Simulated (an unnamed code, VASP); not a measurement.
# SnS in two plane-wave programs

Aim: how closely do two programs agree when they are given the same cell, functional and k mesh? The cell is taken from a series of runs on this material, whose earlier steps may have relaxed, scaled, displaced or heated it; both programs get it as it stands.

Main program and level: unnamed code; plane waves, with VASP 6.6.1 beside it; PBE with D3(BJ).

In doubt: the program warns that the response may not be converged on this k-mesh (step 3), which would bear on dielectric and field responses.

**1. Starting point**

Symmetry: Pnma, No. 62, orthorhombic system. Conventional cell: a = 11.194 Å, b = 4.003 Å, c = 4.254 Å, α = 90.00°, β = 90.00°, γ = 90.00°. Nearest to S lie 5 Sn at 2.64 to 3.21 Å. Sn has 5 S at 2.64 to 3.21 Å nearest. Farther neighbours and most contacts between anions are not listed.

**2. VASP: zone-centre phonons, PBE with D3(BJ)**

Second derivatives magnify differences that forces hide, and they need a tight electronic threshold.

Lines of VASP's logs that name or quote its potential files are left out.

Input file INCAR:

```
SYSTEM = SnS
PREC = Accurate
ENCUT = 500
EDIFF = 1E-08
NELM = 120
ISMEAR = 0
SIGMA = 0.01
LREAL = .FALSE.
ALGO = Normal
GGA = PE
IVDW = 12
NBANDS = 49
LORBIT = 11
LWAVE = .FALSE.
LCHARG = .FALSE.
ISIF = 2
IBRION = 6
NFREE = 2
POTIM = 0.015
NSW = 1
LASPH = .TRUE.
GGA_COMPAT = .FALSE.
EFERMI = MIDGAP
KPAR = 2
```

Input file POSCAR:

```
SnS
1.0
   11.1944727294      0.0000000000      0.0000000000
    0.0000000000      4.0025582273      0.0000000000
    0.0000000000      0.0000000000      4.2543928098
S Sn
4 4
Direct
    0.8522922080      0.2500000000      0.4769728992
    0.6477077920      0.7500000000      0.9769728992
    0.3522922080      0.2500000000      0.0230271008
    0.1477077920      0.7500000000      0.5230271008
    0.1188933570      0.2500000000      0.1092393649
    0.3811066430      0.7500000000      0.6092393649
    0.6188933570      0.2500000000      0.3907606351
    0.8811066430      0.7500000000      0.8907606351
```

Input file KPOINTS:

```
Automatic mesh
0
Gamma
2 8 8
0 0 0
```

PAW data sets: S and Sn_d (PBE family, release 64).

Run with:

```sh
mpirun -np 2 vasp_std
```

Numbers of over 12 decimals in the logs are rounded to 6 here.

Output:

```text
[banner, memory and clock lines left out]
running    2 mpi-ranks, on    1 nodes
 distrk:  each k-point on    1 cores,    2 groups
 distr:  one band on    1 cores,    1 groups

 POSCAR found type information on POSCAR S Sn
 POSCAR found :  2 types and       8 ions
 LDA part: xc-table for (Slater+PW92), standard interpolation
 POSCAR, INCAR and KPOINTS ok, starting setup
 FFT: planning ... GRIDC
 FFT: planning ... GRID_SOFT
 FFT: planning ... GRID
 WAVECAR not read
 entering main loop
       N       E                     dE             d eps       ncg     rms          rms(c)
DAV:   1     0.890824249160E+03    0.89082E+03   -0.36375E+04  5309   0.215E+03
DAV:   2     0.122918865694E+03   -0.76791E+03   -0.74401E+03  4916   0.622E+02
DAV:   3    -0.257286709700E+02   -0.14865E+03   -0.14173E+03  5939   0.211E+02
DAV:   4    -0.362160110828E+02   -0.10487E+02   -0.10318E+02  5775   0.567E+01
DAV:   5    -0.366461914552E+02   -0.43018E+00   -0.42904E+00  6067   0.119E+01    0.118E+01
DAV:   6    -0.353406804446E+02    0.13055E+01   -0.28132E+00  6794   0.811E+00    0.788E+00
DAV:   7    -0.353557611861E+02   -0.15081E-01   -0.10150E+00  6414   0.352E+00    0.277E+00
DAV:   8    -0.353451165702E+02    0.10645E-01   -0.11707E-01  6583   0.208E+00    0.480E-01
DAV:   9    -0.353451315882E+02   -0.15018E-04   -0.14757E-02  6199   0.737E-01    0.148E-01
DAV:  10    -0.353453170725E+02   -0.18548E-03   -0.12365E-03  6320   0.171E-01    0.995E-02
DAV:  11    -0.353454254370E+02   -0.10836E-03   -0.38900E-04  6811   0.109E-01    0.294E-02
DAV:  12    -0.353454117895E+02    0.13648E-04   -0.74211E-05  6457   0.442E-02    0.119E-02
DAV:  13    -0.353454144371E+02   -0.26476E-05   -0.92691E-06  5659   0.133E-02    0.455E-03
DAV:  14    -0.353454146235E+02   -0.18645E-06   -0.74827E-07  6101   0.490E-03    0.230E-03
DAV:  15    -0.353454146120E+02    0.11472E-07   -0.18464E-07  5867   0.226E-03    0.645E-04
DAV:  16    -0.353454146370E+02   -0.25000E-07   -0.22024E-08  4089   0.682E-04    0.490E-04
DAV:  17    -0.353454146101E+02    0.26972E-07   -0.55968E-09  3248   0.659E-04    0.795E-05
DAV:  18    -0.353454146010E+02    0.90240E-08   -0.24818E-09  3069   0.270E-04
   1 F= -.38114660E+02 E0= -.38114660E+02  d E =0.000000E+00
[... from here on, the cycles between the ionic steps are left out ...]
   2 F= -.38114095E+02 E0= -.38114095E+02  d E =0.000000E+00
   3 F= -.38114046E+02 E0= -.38114046E+02  d E =0.000000E+00
   6 F= -.38114123E+02 E0= -.38114123E+02  d E =0.000000E+00
   7 F= -.38114299E+02 E0= -.38114299E+02  d E =0.000000E+00
   8 F= -.38113954E+02 E0= -.38113954E+02  d E =0.000000E+00
   9 F= -.38114065E+02 E0= -.38114065E+02  d E =0.000000E+00
  10 F= -.38114398E+02 E0= -.38114398E+02  d E =0.000000E+00
  11 F= -.38114398E+02 E0= -.38114398E+02  d E =0.000000E+00
  12 F= -.38114173E+02 E0= -.38114173E+02  d E =0.000000E+00
 Finite differences progress:
  Degree of freedom:   6/  6
  Displacement:        1/  2
  Total:              11/ 12
 bond charge predicted
       N       E                     dE             d eps       ncg     rms          rms(c)
DAV:   1    -0.353333835034E+02    0.11523E-01   -0.43952E+00  5651   0.761E+00    0.424E-01
DAV:   2    -0.353448822425E+02   -0.11499E-01   -0.11818E-01  6806   0.190E+00    0.126E-01
DAV:   3    -0.353451505494E+02   -0.26831E-03   -0.31596E-03  6094   0.519E-01    0.921E-02
DAV:   4    -0.353451763266E+02   -0.25777E-04   -0.24862E-04  7389   0.163E-01    0.618E-02
DAV:   5    -0.353451835764E+02   -0.72498E-05   -0.45134E-05  5405   0.594E-02    0.187E-02
DAV:   6    -0.353451837676E+02   -0.19113E-06   -0.39267E-06  7467   0.206E-02    0.125E-02
DAV:   7    -0.353451834698E+02    0.29772E-06   -0.24116E-06  7396   0.299E-02    0.261E-03
DAV:   8    -0.353451835514E+02   -0.81513E-07   -0.78514E-07  5491   0.613E-03    0.166E-03
DAV:   9    -0.353451835677E+02   -0.16380E-07   -0.49800E-08  5399   0.211E-03    0.104E-03
DAV:  10    -0.353451835903E+02   -0.22612E-07   -0.60037E-09  2975   0.188E-03    0.449E-04
DAV:  11    -0.353451836093E+02   -0.18925E-07   -0.23475E-09  2819   0.606E-04    0.872E-05
DAV:  12    -0.353451836135E+02   -0.42073E-08   -0.17468E-09  2807   0.362E-04
  13 F= -.38114403E+02 E0= -.38114403E+02  d E =0.000000E+00
 Finite differences progress:
  Degree of freedom:   6/  6
  Displacement:        2/  2
  Total:              12/ 12
```

OUTCAR, selected parts (step 2):

```text
ion  position               nearest neighbor table
   1  0.852  0.250  0.477-   7 2.64   8 2.68   8 2.68   8 3.21   8 3.21
   2  0.648  0.750  0.977-   8 2.64   7 2.68   7 2.68   7 3.21   7 3.21
   3  0.352  0.250  0.023-   5 2.64   6 2.68   6 2.68   6 3.21   6 3.21
   4  0.148  0.750  0.523-   6 2.64   5 2.68   5 2.68   5 3.21   5 3.21
   5  0.119  0.250  0.109-   3 2.64   4 2.68   4 2.68   4 3.21   4 3.21   8 3.46   8 3.46
   6  0.381  0.750  0.609-   4 2.64   3 2.68   3 2.68   3 3.21   3 3.21   7 3.46   7 3.46
   7  0.619  0.250  0.391-   1 2.64   2 2.68   2 2.68   2 3.21   2 3.21   6 3.46   6 3.46
   8  0.881  0.750  0.891-   2 2.64   1 2.68   1 2.68   1 3.21   1 3.21   5 3.46   5 3.46

  LATTYP: Found a simple orthorhombic cell.
 ALAT       =     4.0025582273
 B/A-ratio  =     1.0629184057
 C/A-ratio  =     2.7968294510

 Subroutine GETGRP returns: Found  8 space group operations
 (whereof  2 operations were pure point group operations)

The static configuration has the point symmetry S_2 .
 The point group associated with its full space group is D_2h.

 Found     50 irreducible k-points:

   k-points           NKPTS =     50   k-points in BZ     NKDIM =     50   number of bands    NBANDS=     49

   dimension x,y,z NGX =    84 NGY =   30 NGZ =   32
   dimension x,y,z NGXF=   168 NGYF=   60 NGZF=   64

   ENCUT  =  500.0 eV  36.75 Ry    6.06 a.u.  20.41  7.30  7.76*2*pi/ulx,y,z

   NELECT =      80.0000    total number of electrons

 k-points in reciprocal lattice and weights: Automatic mesh
   0.00000000  0.00000000  0.00000000       0.008
   0.50000000  0.00000000  0.00000000       0.008
   0.00000000  0.12500000  0.00000000       0.016
   0.50000000  0.12500000  0.00000000       0.016
   0.00000000  0.25000000  0.00000000       0.016
   0.50000000  0.25000000  0.00000000       0.016
   0.00000000  0.37500000  0.00000000       0.016
   0.50000000  0.37500000  0.00000000       0.016
   0.00000000  0.50000000  0.00000000       0.008
[...]
0.00000000  0.50000000  0.50000000       0.008
   0.50000000  0.50000000  0.50000000       0.008

 Edisp (eV)   -2.76927

 average (electrostatic) potential at core
       1 -84.9965       2 -84.9973       3 -84.9986       4 -84.9864       5-100.5083
       6-100.5003       7-100.5023       8-100.5047

 E-fermi :   6.7838

 k-point     1 :       0.0000    0.0000    0.0000
  band No.  band energies     occupation
    ...
     36       4.2478      2.00000
     37       4.4478      2.00000
     38       5.0780      2.00000
     39       5.6184      2.00000
     40       5.7762      2.00000
     41       7.1859      0.00000
     42       9.4711      0.00000
     43       9.5105      0.00000
     44       9.5714      0.00000
     45       9.8747      0.00000
    ...

 k-point     2 :       0.5000    0.0000    0.0000
  band No.  band energies     occupation
    ...
     36       4.0554      2.00000
     37       4.2096      2.00000
     38       4.2243      2.00000
     39       5.7294      2.00000
     40       5.7324      2.00000
[...]
6.92818      1.00064      1.66245        -0.002266      0.000000      0.009146
      9.86352      3.00192      3.78965        -0.002690      0.000000      0.004045
 -----------------------------------------------------------------------------------
    total drift:                               -0.000066      0.000000      0.000947

  FREE ENERGIE OF THE ION-ELECTRON SYSTEM (eV)
  ---------------------------------------------------
  free  energy   TOTEN  =       -38.1144027285 eV

  energy  without entropy=      -38.1144027285  energy(sigma->0) =      -38.11440273

 Eigenvectors and eigenvalues of the dynamical matrix
 ----------------------------------------------------

   1 f  =    8.345821 THz    52.438342 2PiTHz  278.386634 cm-1    34.515528 meV
             X         Y         Z           dx          dy          dz
      9.540962  1.000640  2.029230     0.441448    0.000000    0.094967
      7.250747  3.001919  4.156426     0.441448    0.000000   -0.094967
      3.943726  1.000640  0.097966    -0.441448    0.000000    0.094967
      1.653511  3.001919  2.225163    -0.441448   -0.000000   -0.094967
      1.330948  1.000640  0.464747     0.212472    0.000000    0.030991
      4.266288  3.001919  2.591944     0.212472    0.000000   -0.030991
      6.928185  1.000640  1.662449    -0.212472   -0.000000    0.030991
      9.863524  3.001919  3.789646    -0.212472   -0.000000   -0.030991

   2 f  =    6.594551 THz    41.434785 2PiTHz  219.970538 cm-1    27.272859 meV
             X         Y         Z           dx          dy          dz
      9.540962  1.000640  2.029230     0.471872    0.000000    0.098562
      7.250747  3.001919  4.156426    -0.471872    0.000000    0.098562
      3.943726  1.000640  0.097966     0.471872    0.000000   -0.098562
      1.653511  3.001919  2.225163    -0.471872   -0.000000   -0.098562
      1.330948  1.000640  0.464747    -0.131377    0.000000    0.019045
      4.266288  3.001919  2.591944     0.131377   -0.000000    0.019045
      6.928185  1.000640  1.662449    -0.131377   -0.000000   -0.019045
      9.863524  3.001919  3.789646     0.131377   -0.000000   -0.019045

   3 f  =    6.568557 THz    41.271461 2PiTHz  219.103478 cm-1    27.165357 meV
             X         Y         Z           dx          dy          dz
      9.540962  1.000640  2.029230    -0.470908    0.000000   -0.076626
      7.250747  3.001919  4.156426     0.470908   -0.000000   -0.076626
      3.943726  1.000640  0.097966     0.470908    0.000000   -0.076626
      1.653511  3.001919  2.225163    -0.470908   -0.000000   -0.076626
      1.330948  1.000640  0.464747    -0.144145    0.000000    0.039954
      4.266288  3.001919  2.591944     0.144145   -0.000000    0.039954
      6.928185  1.000640  1.662449     0.144145    0.000000    0.039954
      9.863524  3.001919  3.789646    -0.144145    0.000000    0.039954

   4 f  =    6.484551 THz    40.743634 2PiTHz  216.301330 cm-1    26.817935 meV
             X         Y         Z           dx          dy          dz
      9.540962  1.000640  2.029230    -0.099055    0.000000    0.469832
      7.250747  3.001919  4.156426    -0.099055   -0.000000   -0.469832
      3.943726  1.000640  0.097966     0.099055    0.000000    0.469832
      1.653511  3.001919  2.225163     0.099055   -0.000000   -0.469832
      1.330948  1.000640  0.464747    -0.024225    0.000000    0.137330
      4.266288  3.001919  2.591944    -0.024225   -0.000000   -0.137330
      6.928185  1.000640  1.662449     0.024225    0.000000    0.137330
      9.863524  3.001919  3.789646     0.024225   -0.000000   -0.137330

   5 f  =    6.267616 THz    39.380590 2PiTHz  209.065150 cm-1    25.920763 meV
             X         Y         Z           dx          dy          dz
      9.540962  1.000640  2.029230     0.005286    0.000000    0.477215
      7.250747  3.001919  4.156426     0.005286   -0.000000   -0.477215
      3.943726  1.000640  0.097966     0.005286   -0.000000   -0.477215
      1.653511  3.001919  2.225163     0.005286   -0.000000    0.477215
      1.330948  1.000640  0.464747    -0.002800    0.000000   -0.149099
      4.266288  3.001919  2.591944    -0.002800    0.000000    0.149099
      6.928185  1.000640  1.662449    -0.002800    0.000000    0.149099
      9.863524  3.001919  3.789646    -0.002800   -0.000000   -0.149099

   6 f  =    6.045687 THz    37.986170 2PiTHz  201.662403 cm-1    25.002940 meV
             X         Y         Z           dx          dy          dz
      9.540962  1.000640  2.029230    -0.000000   -0.487559   -0.000000
      7.250747  3.001919  4.156426    -0.000000    0.487559   -0.000000
      3.943726  1.000640  0.097966    -0.000000   -0.487559    0.000000
      1.653511  3.001919  2.225163    -0.000000    0.487559    0.000000
      1.330948  1.000640  0.464747    -0.000000   -0.110842    0.000000
      4.266288  3.001919  2.591944     0.000000    0.110842   -0.000000
      6.928185  1.000640  1.662449     0.000000   -0.110842    0.000000
      9.863524  3.001919  3.789646     0.000000    0.110842   -0.000000

   7 f  =    5.613261 THz    35.269162 2PiTHz  187.238246 cm-1    23.214573 meV
             X         Y         Z           dx          dy          dz
      9.540962  1.000640  2.029230     0.000000   -0.487642   -0.000000
      7.250747  3.001919  4.156426     0.000000    0.487642   -0.000000
      3.943726  1.000640  0.097966     0.000000    0.487642    0.000000
      1.653511  3.001919  2.225163     0.000000   -0.487642    0.000000
      1.330948  1.000640  0.464747    -0.000000    0.110477   -0.000000
      4.266288  3.001919  2.591944    -0.000000   -0.110477   -0.000000
      6.928185  1.000640  1.662449    -0.000000   -0.110477    0.000000
      9.863524  3.001919  3.789646    -0.000000    0.110477    0.000000

   8 f  =    5.567684 THz    34.982792 2PiTHz  185.717958 cm-1    23.026082 meV
             X         Y         Z           dx          dy          dz
      9.540962  1.000640  2.029230    -0.051796   -0.000000    0.428394
      7.250747  3.001919  4.156426     0.051796    0.000000    0.428394
      3.943726  1.000640  0.097966    -0.051796    0.000000   -0.428394
      1.653511  3.001919  2.225163     0.051796   -0.000000   -0.428394
      1.330948  1.000640  0.464747     0.163289    0.000000    0.192698
      4.266288  3.001919  2.591944    -0.163289   -0.000000    0.192698
      6.928185  1.000640  1.662449     0.163289   -0.000000   -0.192698
      9.863524  3.001919  3.789646    -0.163289   -0.000000   -0.192698

   9 f  =    5.531231 THz    34.753748 2PiTHz  184.501999 cm-1    22.875322 meV
             X         Y         Z           dx          dy          dz
      9.540962  1.000640  2.029230    -0.443129   -0.000000    0.008057
      7.250747  3.001919  4.156426    -0.443129    0.000000   -0.008057
      3.943726  1.000640  0.097966    -0.443129    0.000000   -0.008057
      1.653511  3.001919  2.225163    -0.443129   -0.000000    0.008057
      1.330948  1.000640  0.464747     0.231385    0.000000    0.005733
      4.266288  3.001919  2.591944     0.231385   -0.000000   -0.005733
      6.928185  1.000640  1.662449     0.231385   -0.000000   -0.005733
      9.863524  3.001919  3.789646     0.231385    0.000000    0.005733

  10 f  =    5.138814 THz    32.288123 2PiTHz  171.412396 cm-1    21.252419 meV
             X         Y         Z           dx          dy          dz
      9.540962  1.000640  2.029230     0.040618   -0.000000   -0.420650
      7.250747  3.001919  4.156426    -0.040618   -0.000000   -0.420650
      3.943726  1.000640  0.097966    -0.040618    0.000000   -0.420650
      1.653511  3.001919  2.225163     0.040618    0.000000   -0.420650
      1.330948  1.000640  0.464747     0.151859   -0.000000    0.219869
      4.266288  3.001919  2.591944    -0.151859   -0.000000    0.219869
      6.928185  1.000640  1.662449    -0.151859    0.000000    0.219869
      9.863524  3.001919  3.789646     0.151859    0.000000    0.219869

  11 f  =    4.690662 THz    29.472297 2PiTHz  156.463635 cm-1    19.399010 meV
             X         Y         Z           dx          dy          dz
      9.540962  1.000640  2.029230     0.000000   -0.455228   -0.000000
      7.250747  3.001919  4.156426     0.000000   -0.455228    0.000000
      3.943726  1.000640  0.097966     0.000000    0.455228    0.000000
      1.653511  3.001919  2.225163     0.000000    0.455228    0.000000
    [... 144 further lines ...]
      4.266288  3.001919  2.591944     0.000000    0.442672    0.000000
      6.928185  1.000640  1.662449     0.000000    0.442672    0.000000
      9.863524  3.001919  3.789646     0.000000    0.442672    0.000000

 ELASTIC MODULI CONTR FROM IONIC RELAXATION (kBar)
 Direction    XX          YY          ZZ          XY          YZ          ZX
 --------------------------------------------------------------------------------
 XX        -658.0133    -73.2842    -34.7975      0.0000      0.0000     -0.0000
 YY         -73.2842   -153.5137   -230.1303      0.0000      0.0000     -0.0000
 ZZ         -34.7975   -230.1303   -460.5283     -0.0000      0.0000      0.0000
 XY           0.0000      0.0000     -0.0000    -27.7688     -0.0000     -0.0000
 YZ           0.0000      0.0000      0.0000     -0.0000   -184.2798      0.0000
 ZX          -0.0000     -0.0000      0.0000     -0.0000      0.0000    -51.8025
 --------------------------------------------------------------------------------

 total charge
# of ion       s       p       d       tot
------------------------------------------
    1        1.354   2.345   0.000   3.698
    2        1.354   2.345   0.000   3.698
    3        1.354   2.345   0.000   3.698
    4        1.354   2.345   0.000   3.698
    5        1.348   0.736  10.008  12.092
    6        1.348   0.736  10.008  12.092
    7        1.348   0.736  10.008  12.092
    8        1.348   0.736  10.008  12.092
--------------------------------------------------
tot         10.806  12.322  40.034  63.162
```

CONTCAR:

```
SnS
   1.00000000000000
    11.1944727293999993    0.0000000000000000    0.0000000000000000
     0.0000000000000000    4.0025582272999998    0.0000000000000000
     0.0000000000000000    0.0000000000000000    4.2543928097999997
  S               Sn
     4     4
Direct
     0.8522922080000015    0.2500000000000000    0.4769728991999997
     0.6477077919999985    0.7500000000000000    0.9769728991999997
     0.3522922080000015    0.2500000000000000    0.0230271008000003
     0.1477077919999985    0.7500000000000000    0.5230271008000003
     0.1188933569999975    0.2500000000000000    0.1057135973767349
     0.3811066430000025    0.7500000000000000    0.6092393648999987
     0.6188933569999975    0.2500000000000000    0.3907606351000013
     0.8811066430000025    0.7500000000000000    0.8907606351000013
```

Levels, forces or a CONTCAR printed for this step are those of its last displaced cell, not of the structure at rest.

(Continued in part 2 of 2.)

[Lines on the potential files, build, host, timing and source positions are cut from VASP's logs without a mark.]

[Logs are printed without paths, hosts, clocks, repeated set-up lines and the standing remarks that a program may print on its own settings, such as how far it seeks lower states.]

[Hosts, paths, dates, database ids (printed as entryN), source tags and the programs' standing remarks are cut or masked in the printed files.]

[VASP runs that did not converge can be left out without a line of their own.]
